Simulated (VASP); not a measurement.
# CsHgF₃ in VASP 6.6.1, single-point calculation

INCAR

```
ISIF = 2
EDIFF = 1E-7
SIGMA = 0.02
NELM = 120
NBANDS = 61
IBRION = -1
PREC = Accurate
LREAL = .FALSE.
ISMEAR = -1
ENCUT = 700
LCHARG = .FALSE.
LASPH = .TRUE.
NSW = 0
LWAVE = .FALSE.
GGA = PE
```

KPOINTS

```
KPOINTS created by Atomic Simulation Environment
0
Gamma
6 6 6
0 0 0
```

POSCAR

```
Cs Hg F
 1.0000000000000000
     4.5853701826819844   -0.0000000000000000    0.0000000000000000
    -0.0000000000000000    4.5853701826819844   -0.0000000000000000
     0.0000000000000000   -0.0000000000000000    4.5853701826819844
 Cs  Hg  F
   1   1   3
Cartesian
  0.0000000000000000  0.0000000000000000 -0.0000000000000000
  2.2926850913409922  2.2926850913409922  2.2926850913409922
  0.0000000000000000  2.2926850913409922  2.2926850913409922
  2.2926850913409922 -0.0000000000000000  2.2926850913409922
  2.2926850913409922  2.2926850913409922  0.0000000000000000
```

The recommended PBE PAW datasets give the neutral cell 42 valence electrons.

Command

```
mpirun -np 1 vasp_std
```

OSZICAR

```
N       E                     dE             d eps       ncg     rms          rms(c)
DAV:   1     0.352143226136E+03    0.35214E+03   -0.23537E+04  2440   0.829E+02
DAV:   2     0.258060185117E+01   -0.34956E+03   -0.30515E+03  2753   0.219E+02
DAV:   3    -0.191827125649E+02   -0.21763E+02   -0.21497E+02  2931   0.552E+01
DAV:   4    -0.193143586562E+02   -0.13165E+00   -0.13160E+00  2814   0.434E+00
DAV:   5    -0.193147074071E+02   -0.34875E-03   -0.34875E-03  2762   0.207E-01    0.130E+01
DAV:   6    -0.163940503314E+02    0.29207E+01   -0.28119E+00  2833   0.156E+01    0.103E+01
DAV:   7    -0.163937625671E+02    0.28776E-03   -0.10990E+00  2743   0.351E+00    0.634E+00
DAV:   8    -0.163438057045E+02    0.49957E-01   -0.20890E-01  2709   0.199E+00    0.909E-01
DAV:   9    -0.163306665244E+02    0.13139E-01   -0.21938E-02  2916   0.953E-01    0.177E-01
DAV:  10    -0.163314612729E+02   -0.79475E-03   -0.67480E-03  2727   0.373E-01    0.205E-01
DAV:  11    -0.163315184121E+02   -0.57139E-04   -0.12686E-04  2842   0.670E-02    0.738E-02
DAV:  12    -0.163316401496E+02   -0.12174E-03   -0.11047E-04  2685   0.460E-02    0.232E-02
DAV:  13    -0.163316431666E+02   -0.30171E-05   -0.79173E-06  2889   0.102E-02    0.954E-03
DAV:  14    -0.163316426310E+02    0.53563E-06   -0.27873E-07  2724   0.267E-03    0.116E-03
DAV:  15    -0.163316426775E+02   -0.46547E-07   -0.39234E-08  2122   0.159E-03
   1 F= -.16331643E+02 E0= -.16331643E+02  d E =-.290211E-08
```

From OUTCAR

```
k-points           NKPTS =     20   k-points in BZ     NKDIM =     20   number of bands    NBANDS=     61

   NELECT =      42.0000    total number of electrons

   dimension x,y,z NGX =    40 NGY =   40 NGZ =   40
   dimension x,y,z NGXF=    80 NGYF=   80 NGZF=   80

  energy-cutoff  :      700.00
  volume of cell :       96.41
      direct lattice vectors                 reciprocal lattice vectors
     4.585370183  0.000000000  0.000000000     0.218084900  0.000000000  0.000000000
     0.000000000  4.585370183  0.000000000     0.000000000  0.218084900  0.000000000
     0.000000000  0.000000000  4.585370183     0.000000000  0.000000000  0.218084900

 k-points in reciprocal lattice and weights: KPOINTS created by Atomic Simulation Env
   0.00000000  0.00000000  0.00000000       0.005
   0.16666667  0.00000000  0.00000000       0.028
   0.33333333  0.00000000  0.00000000       0.028
   0.50000000  0.00000000  0.00000000       0.014
   0.16666667  0.16666667  0.00000000       0.056
   0.33333333  0.16666667  0.00000000       0.111
   0.50000000  0.16666667  0.00000000       0.056
   0.33333333  0.33333333  0.00000000       0.056
   ...

 E-fermi :   0.0561

 k-point     1 :       0.0000    0.0000    0.0000
  band No.  band energies     occupation
      1     -21.6960      2.00000
      2     -21.4132      2.00000
      3     -21.4132      2.00000
      4     -19.3459      2.00000
      5      -6.3535      2.00000
      6      -6.3535      2.00000
      7      -6.3535      2.00000
      8      -4.6924      2.00000
      9      -4.6924      2.00000
     10      -4.6924      2.00000
     11      -4.2059      2.00000
     12      -4.2059      2.00000
     13      -3.8903      2.00000
     14      -3.8903      2.00000
     15      -3.8903      2.00000
     16      -2.6169      2.00000
     17      -2.6169      2.00000
     18      -2.6169      2.00000
     19      -2.3719      2.00000
     20      -2.3719      2.00000
     21      -2.3719      2.00000
     22       0.3479      0.00000
     23       6.3545      0.00000
     24       6.3545      0.00000
     25       7.6612      0.00000
     26       9.0312      0.00000
     27       9.0312      0.00000
     28       9.0312      0.00000
     29      10.7514      0.00000
     30      10.7514      0.00000
     31      10.7514      0.00000
     32      16.4355      0.00000
     33      16.4355      0.00000
     34      16.4355      0.00000
     35      17.6407      0.00000
     36      17.8752      0.00000
     37      17.8752      0.00000
     38      17.8752      0.00000
     39      19.3783      0.00000
     40      19.3783      0.00000
     41      19.3783      0.00000
     42      19.4722      0.00000
     43      19.4722      0.00000
     44      22.6121      0.00000
     45      22.6121      0.00000
     46      22.6121      0.00000
     47      23.1801      0.00000
     48      23.1801      0.00000
     49      25.7727      0.00000
     50      26.4937      0.00000
     51      26.4937      0.00000
     52      26.4937      0.00000
     53      28.7225      0.00000
     54      28.7225      0.00000
     55      28.7225      0.00000
     56      29.5229      0.00000
     57      29.9800      0.00000
     58      29.9800      0.00000
     59      31.0968      0.00000
     60      31.0968      0.00000
     61      31.0968      0.00000

 ...

  Total        1.9039526      1.9039526      1.9039526      0.0000000      0.0000000     -0.0000000
  in kB       31.6405116     31.6405116     31.6405116      0.0000000      0.0000000     -0.0000000
  external PRESSURE =      31.6405116 kB  Pullay stress =       0.0000000 kB

 POSITION                                       TOTAL-FORCE (eV/Angst)
 -----------------------------------------------------------------------------------
      0.00000      0.00000      0.00000         0.000000      0.000000      0.000000
      2.29269      2.29269      2.29269         0.000000      0.000000      0.000000
      0.00000      2.29269      2.29269         0.000000      0.000000      0.000000
      2.29269      0.00000      2.29269         0.000000      0.000000      0.000000
      2.29269      2.29269      0.00000         0.000000      0.000000      0.000000
 -----------------------------------------------------------------------------------
    total drift:                                0.000000     -0.000000     -0.000000

  FREE ENERGIE OF THE ION-ELECTRON SYSTEM (eV)
  ---------------------------------------------------
  free  energy   TOTEN  =       -16.3316426775 eV

  energy  without entropy=      -16.3316426746  energy(sigma->0) =      -16.33164268
```

It converged. Results: gap between bands v and c on the k mesh 0.64 eV; least direct gap on the k mesh 2.72 eV; pressure 3.2 GPa. Band v is the last that the valence electrons fill when counted band by band, and c is the next.

On sound settings PBE gives a gap of 0.64 eV on its mesh and a pressure of 3.2 GPa for the intended cell.

The run took about 2.5 min on one core of a shared host (Intel Xeon Platinum 8488C) and held 0.33 GiB at most.
